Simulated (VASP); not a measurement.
# Cs2TlInF6 (C2/m) in VASP: single point with PBEsol

Aim: the single point of Cs2TlInF6 with PBEsol.

Everything below comes from runs of VASP 6.6.1. Logs are shortened: lines on timing, memory, paths and dates and some standing lists are left out, and cuts for length are marked.

**1. The cell of the first run**

It takes space group C2/m (No. 12, monoclinic). Conventional cell: a = 11.544 Å, b = 6.665 Å, c = 6.665 Å, α = 90.00°, β = 125.26°, γ = 90.00°. Within 4.3 Å of Cs (site symmetry m) lie 12 F at 3.24 to 3.44 Å and 4 Tl at 4.08 Å and 4 In at 4.08 Å. Tl (site symmetry 2/m) has 6 F at 2.63 Å within 3.5 Å. Within 2.8 Å of In (site symmetry 2/m) lie 6 F at 2.09 Å. Within 2.8 Å of F (site symmetry m) lie 1 In at 2.09 Å and 1 Tl at 2.63 Å. F (site symmetry 1) has 1 In at 2.09 Å and 1 Tl at 2.63 Å within 2.8 Å.

**2. Single point, PBEsol (atoms displaced along a vibrational mode)**

File INCAR:

```
ALGO     = Normal         # electronic algorithm
EDIFF    = 1E-7           # SCF threshold, eV
ENCUT    = 520            # plane-wave cutoff, eV
GGA      = PS             # functional
ISIF     = 2              # what is computed and relaxed
ISMEAR   = 0              # smearing method
LASPH    = T              # aspherical terms in the spheres
LCHARG   = F              # write CHGCAR
LREAL    = F              # projectors in reciprocal space
LWAVE    = F              # write WAVECAR
NBANDS   = 54             # bands
NELM     = 80             # most SCF steps
PREC     = Accurate       # precision mode
SIGMA    = 0.05           # smearing width, eV
```

File KPOINTS:

```
k-points
0
Gamma
  4 4 4
```

File POSCAR:

```
Cs2TlInF6
1.0
    0.0000000000      4.7126951059      4.7126951059
    4.7126951059      0.0000000000      4.7126951059
    4.7126951059      4.7126951059      0.0000000000
Cs Tl In F
2 1 1 6
Direct
    0.7500000000      0.7500000000      0.7500000000
    0.2500000000      0.2500000000      0.2500000000
    0.0000000000      0.0000000000      0.0000000000
    0.5000000000      0.5000000000      0.5000000000
    0.7362896594      0.2787146378      0.2787146378
    0.2862167864      0.2712124892      0.7137832136
    0.2637103406      0.7212853622      0.7212853622
    0.2862167864      0.7137832136      0.2712124892
    0.7137832136      0.2862167864      0.7287875108
    0.7137832136      0.7287875108      0.2862167864
```

Potentials or basis: VASP PAW PBE potentials, release 64 (Cs_sv, Tl_d, In_d, F).

Run with:

```sh
$ cat potpaw_PBE.64/Cs_sv/POTCAR potpaw_PBE.64/Tl_d/POTCAR potpaw_PBE.64/In_d/POTCAR potpaw_PBE.64/F/POTCAR > POTCAR
$ mpirun -np 1 vasp_std > vasp.out
```

OUTCAR:

```text
EDIFF = 1E-7
   ENCUT = 520
   GGA = PS
   ISIF = 2
   ISMEAR = 0
   LASPH = T
   LREAL = F
   NELM = 80
   PREC = Accurate

 ion  position               nearest neighbor table
   1  0.750  0.750  0.750-
   2  0.250  0.250  0.250-
   3  0.000  0.000  0.000-   6 2.63   8 2.63   9 2.63  10 2.63   7 2.63   5 2.63
   4  0.500  0.500  0.500-   6 2.09   8 2.09   9 2.09  10 2.09   7 2.09   5 2.09
   5  0.736  0.279  0.279-   4 2.09   3 2.63
   6  0.286  0.271  0.714-   4 2.09   3 2.63
   7  0.264  0.721  0.721-   4 2.09   3 2.63
   8  0.286  0.714  0.271-   4 2.09   3 2.63
   9  0.714  0.286  0.729-   4 2.09   3 2.63
  10  0.714  0.729  0.286-   4 2.09   3 2.63

  LATTYP: Found a face centered cubic cell.
 ALAT       =     9.4253902118

  Lattice vectors:

 A1 = (   0.0000000000,   4.7126951059,   4.7126951059)
 A2 = (   4.7126951059,   0.0000000000,   4.7126951059)
 A3 = (   4.7126951059,   4.7126951059,   0.0000000000)

Analysis of symmetry for initial positions (statically):
=====================================================================
 Subroutine PRICEL returns:
 Original cell was already a primitive cell.

 Routine SETGRP: Setting up the symmetry group for a
 face centered cubic supercell.

 Subroutine GETGRP returns: Found  4 space group operations
 (whereof  4 operations were pure point group operations)
 out of a pool of 48 trial point group operations.

The static configuration has the point symmetry C_2h.

Analysis of symmetry for dynamics (positions and initial velocities):
=====================================================================
 Subroutine PRICEL returns:
 Original cell was already a primitive cell.

 Routine SETGRP: Setting up the symmetry group for a
 face centered cubic supercell.

 Subroutine GETGRP returns: Found  4 space group operations
 (whereof  4 operations were pure point group operations)
 out of a pool of 48 trial point group operations.

The dynamic configuration has the point symmetry C_2h.

 Subroutine INISYM returns: Found  4 space group operations
 (whereof  4 operations are pure point group operations),
 and found     1 'primitive' translations

----------------------------------------------------------------------------------------

                                     Primitive cell

  volume of cell :     209.3332

  direct lattice vectors                    reciprocal lattice vectors
     0.000000000  4.712695106  4.712695106    -0.106096403  0.106096403  0.106096403
     4.712695106  0.000000000  4.712695106     0.106096403 -0.106096403  0.106096403
     4.712695106  4.712695106  0.000000000     0.106096403  0.106096403 -0.106096403

  length of vectors
     6.664757334  6.664757334  6.664757334     0.183764361  0.183764361  0.183764361

  position of ions in fractional coordinates (direct lattice)
     0.750000000  0.750000000  0.750000000
     0.250000000  0.250000000  0.250000000
     0.000000000  0.000000000  0.000000000
     0.500000000  0.500000000  0.500000000
     0.736289659  0.278714638  0.278714638
     0.286216786  0.271212489  0.713783214
     0.263710341  0.721285362  0.721285362
     0.286216786  0.713783214  0.271212489
     0.713783214  0.286216786  0.728787511
     0.713783214  0.728787511  0.286216786

  ion indices of the primitive-cell ions
   primitive index   ion index
                 1           1
                 2           2
                 3           3
                 4           4
                 5           5
                 6           6
                 7           7
                 8           8
                 9           9
                10          10

----------------------------------------------------------------------------------------

 KPOINTS: k-points

Automatic generation of k-mesh.
 Grid dimensions read from file:
 generate k-points for:    4    4    4

 Generating k-lattice:

  Cartesian coordinates                     Fractional coordinates (reciprocal lattice)
    -0.026524101  0.026524101  0.026524101     0.250000000  0.000000000  0.000000000
     0.026524101 -0.026524101  0.026524101     0.000000000  0.250000000  0.000000000
     0.026524101  0.026524101 -0.026524101     0.000000000  0.000000000  0.250000000

  Length of vectors
     0.045941090  0.045941090  0.045941090

  Shift w.r.t. Gamma in fractional coordinates (k-lattice)
     0.000000000  0.000000000  0.000000000

 Subroutine IBZKPT returns following result:
 ===========================================

 Found     24 irreducible k-points:

 Following reciprocal coordinates:
            Coordinates               Weight
  0.000000  0.000000  0.000000      1.000000
  0.250000  0.000000  0.000000      2.000000
  0.000000  0.250000  0.000000      4.000000
  0.250000  0.250000  0.250000      2.000000
  0.500000  0.000000  0.000000      1.000000
  0.000000  0.500000  0.000000      2.000000
[... 16 lines left out ...]
 -0.250000  0.500000  0.250000      4.000000
  0.500000  0.250000 -0.250000      2.000000
   k-points           NKPTS =     24   k-points in BZ     NKDIM =     24   number of bands    NBANDS=     54
   number of dos      NEDOS =    301   number of ions     NIONS =     10
   total plane-waves  NPLWV = 125000
   dimension x,y,z NGX =    50 NGY =   50 NGZ =   50
   dimension x,y,z NGXF=   100 NGYF=  100 NGZF=  100
   ions per type =               2   1   1   6
   NGX,Y,Z   is equivalent  to a cutoff of  12.47, 12.47, 12.47 a.u.
   NGXF,Y,Z  is equivalent  to a cutoff of  24.94, 24.94, 24.94 a.u.
 SYSTEM =  unknown system
   PREC   = accura    normal or accurate (medium, high low for compatibility)
   ISTART =      0    job   : 0-new  1-cont  2-samecut
   ICHARG =      2    charge: 1-file 2-atom 10-const
   ISPIN  =      1    spin polarized calculation?
   LNONCOLLINEAR =      F non collinear calculations
   LSORBIT =      F    spin-orbit coupling
   LASPH  =      T    aspherical Exc in radial PAW
   ENCUT  =  520.0 eV  38.22 Ry    6.18 a.u.  12.39 12.39 12.39*2*pi/ulx,y,z
   NELM   =     80;   NELMIN=  2; NELMDL= -5     # of ELM steps
   EDIFF  = 0.1E-06   stopping-criterion for ELM
   LREAL  =      F    real-space projection
   EDIFFG = 0.1E-05   stopping-criterion for IOM
   NSW    =      0    number of steps for IOM
   IBRION =     -1    ionic relax: 0-MD 1-quasi-New 2-CG
   NFREE  =      0    steps in history (QN), initial steepest desc. (CG)
   ISIF   =      2    stress and relaxation
   ISYM   =      2    0-nonsym 1-usesym 2-fastsym
   POTIM  = 0.5000    time-step for ionic-motion
   TEBEG  =    0.0;   TEEND  =   0.0 temperature during run
   PSTRESS=    0.0 pullay stress
   NELECT =      86.0000    total number of electrons
   NUPDOWN=      -1.0000    fix difference up-down
   EMIN   =  10.00;   EMAX   =-10.00  energy-range for DOS
   EFERMI =   0.00;   METHOD = LEGACY
   ISMEAR =     0;   SIGMA  =   0.05  broadening in eV -4-tet -1-fermi 0-gaus
   EFERMI_NEDOS =   21; number of points for ismear=-14 and -15
   IALGO  =     38    algorithm
   IMIX   =      4    mixing-type and parameters
     AMIX     =   0.40;   BMIX     =  1.00
     AMIX_MAG =   1.60;   BMIX_MAG =  1.00
  volume/ion in A,a.u.               =      20.93       141.26
  Fermi-wavevector in a.u.,A,eV,Ry     =   1.217012  2.299820 20.151847  1.481119
  Thomas-Fermi vector in A             =   2.352347
   LORBIT       =      0    0 simple, 1 ext, 2 COOP (PROOUT), +10 PAW based schemes
   GGA     = PS    functional components
   LHFCALC =     F    Hartree Fock is set to
   AEXX    =    0.0000 exact exchange contribution
   IVDW    =     0    specifies the selected vdW correction
   LEPSILON=     F    determine dielectric tensor
   LRPA    =     F    only Hartree local field effects (RPA)
 non-spin polarized calculation
 Gauss-broadening in eV      SIGMA  =   0.05
  energy-cutoff  :      520.00
  volume of cell :      209.33
 maximum number of plane-waves:      5673
 NGX is ok and might be reduce to    50
   NGX = 25   NGY = 25   NGZ = 25

 number of electron      85.9999994 magnetization

 Free energy of the ion-electron system (eV)
  ---------------------------------------------------
  ext. energy  EPLUGINS =         0.00000000
  ---------------------------------------------------
  free energy    TOTEN  =       -44.39842919 eV

  energy without entropy =      -44.39842919  energy(sigma->0) =      -44.39842919

 E-fermi :   0.8583     XC(G=0):  -9.0438

 val. band max:        0.5921039556   @ k =   0.5000   0.5000   0.0000
 cond. band min:       4.4353426986   @ k =   0.0000   0.5000   0.0000
 fundamental gap:      3.8432387430
 Fermi energy:         0.8582882112

 k-point     1 :       0.0000    0.0000    0.0000
  band No.  band energies     occupation
      1     -20.9129      2.00000
      2     -20.6183      2.00000
      3     -20.6151      2.00000
      4     -20.5641      2.00000
      5     -20.5631      2.00000
      6     -20.5591      2.00000
[... 46 lines left out ...]
     53       9.1532      0.00000
     54       9.7742      0.00000

 k-point     2 :       0.2500    0.0000    0.0000
  band No.  band energies     occupation
      1     -20.8891      2.00000
      2     -20.6201      2.00000
      3     -20.6167      2.00000
      4     -20.5814      2.00000
      5     -20.5615      2.00000
      6     -20.5595      2.00000
[... 46 lines left out ...]
     53       8.8387      0.00000
     54       9.6138      0.00000
[... 1195 lines left out ...]
     53       8.9982      0.00000
     54       9.4359      0.00000

 k-point    24 :       0.5000    0.2500   -0.2500
  band No.  band energies     occupation
      1     -20.8496      2.00000
      2     -20.6419      2.00000
      3     -20.6167      2.00000
      4     -20.5739      2.00000
      5     -20.5729      2.00000
      6     -20.5646      2.00000
[... 46 lines left out ...]
     53       9.0076      0.00000
     54       9.4428      0.00000

------------------------ aborting loop because EDIFF is reached ----------------------------------------

  FORCE on cell =-STRESS in cart. coord.  units (eV):
  Direction    XX          YY          ZZ          XY          YZ          ZX
  --------------------------------------------------------------------------------------
  -------------------------------------------------------------------------------------
  Total       -0.1057652     -0.0556560     -0.0556560      0.0001968      0.0109651      0.0001968
  in kB       -0.8094976     -0.4259753     -0.4259753      0.0015065      0.0839237      0.0015063
  external PRESSURE =      -0.5538161 kB  Pullay stress =       0.0000000 kB

 VOLUME and BASIS-vectors are now :
 -----------------------------------------------------------------------------
  energy-cutoff  :      520.00
  volume of cell :      209.33
      direct lattice vectors                 reciprocal lattice vectors
     0.000000000  4.712695106  4.712695106    -0.106096403  0.106096403  0.106096403
     4.712695106  0.000000000  4.712695106     0.106096403 -0.106096403  0.106096403
     4.712695106  4.712695106  0.000000000     0.106096403  0.106096403 -0.106096403

 POSITION                                       TOTAL-FORCE (eV/Angst)
 -----------------------------------------------------------------------------------
      7.06904      7.06904      7.06904         0.000154     -0.000634     -0.000634
      2.35635      2.35635      2.35635        -0.000154      0.000634      0.000634
      0.00000      0.00000      0.00000         0.000000     -0.000000     -0.000000
      4.71270      4.71270      4.71270         0.000000     -0.000000     -0.000000
      2.62699      4.78341      4.78341        -0.043435      0.015934      0.015934
      4.64198      4.71270      2.62699        -0.017137      0.002175     -0.051935
      6.79840      4.64198      4.64198         0.043435     -0.015934     -0.015934
      4.64198      2.62699      4.71270        -0.017137     -0.051935      0.002175
      4.78341      6.79840      4.71270         0.017137      0.051935     -0.002175
      4.78341      4.71270      6.79840         0.017137     -0.002175      0.051935
 -----------------------------------------------------------------------------------
    total drift:                               -0.000000     -0.000000      0.000000

  FREE ENERGIE OF THE ION-ELECTRON SYSTEM (eV)
  ---------------------------------------------------
  free  energy   TOTEN  =       -44.3984291899 eV

  energy  without entropy=      -44.3984291899  energy(sigma->0) =      -44.39842919
```

Wall time 7 min (1 thread of Intel Xeon Platinum 8375C at 2.90GHz (Ice Lake), shared host); peak memory 0.5 GiB.

Results:

| Item | Value |
| --- | --- |
| Free energy | -44.3984 eV |
| Pressure | -0.1 GPa |
| Largest force | 0.055 eV/Å |
| Band gap on the k mesh | 3.84 eV (least direct gap 4.42 eV) |

Forces in eV/Å, atoms in the order of the input:
```
Cs   0.000 -0.001 -0.001
Cs   0.000  0.001  0.001
Tl   0.000  0.000  0.000
In   0.000  0.000  0.000
F   -0.043  0.016  0.016
F   -0.017  0.002 -0.052
F    0.043 -0.016 -0.016
F   -0.017 -0.052  0.002
F    0.017  0.052 -0.002
F    0.017 -0.002  0.052
```

Levels at points of the mesh, in eV from the valence-band top:
| k point | band 39 | band 40 | band 41 | band 42 | band 43 | band 44 | band 45 | band 46 | band 47 | band 48 |
| --- | --- | --- | --- | --- | --- | --- | --- | --- | --- | --- |
| (0.00, 0.00, 0.00) | -2.04 | -2.04 | -1.99 | -1.99 | -1.73 | 4.92 | 4.92 | 4.92 | 5.00 | 6.18 |
| (0.50, 0.00, 0.00) | -2.29 | -2.11 | -2.09 | -2.07 | -0.58 | 3.84 | 5.74 | 5.75 | 6.91 | 7.29 |
| (0.00, 0.50, 0.00) | -2.29 | -2.11 | -2.09 | -2.07 | -0.58 | 3.84 | 5.74 | 5.75 | 6.91 | 7.29 |
| (0.50, 0.50, 0.50) | -2.29 | -2.11 | -2.09 | -2.07 | -0.58 | 3.84 | 5.74 | 5.75 | 6.91 | 7.27 |
| (0.50, 0.50, 0.00) | -2.16 | -2.15 | -2.04 | -1.99 | 0.00 | 4.98 | 5.04 | 5.88 | 5.88 | 6.81 |
| (0.00, 0.50, 0.50) | -2.15 | -2.15 | -2.04 | -1.99 | 0.00 | 4.98 | 5.04 | 5.88 | 5.88 | 6.82 |

Caveat: the cell differs from its parent crystal (atoms displaced along a vibrational mode); the PAW data sets were made with another functional, which shifts forces and pressure a little; spin-orbit coupling is left out, which moves the levels of the heavy elements. A k mesh can miss the band edges.
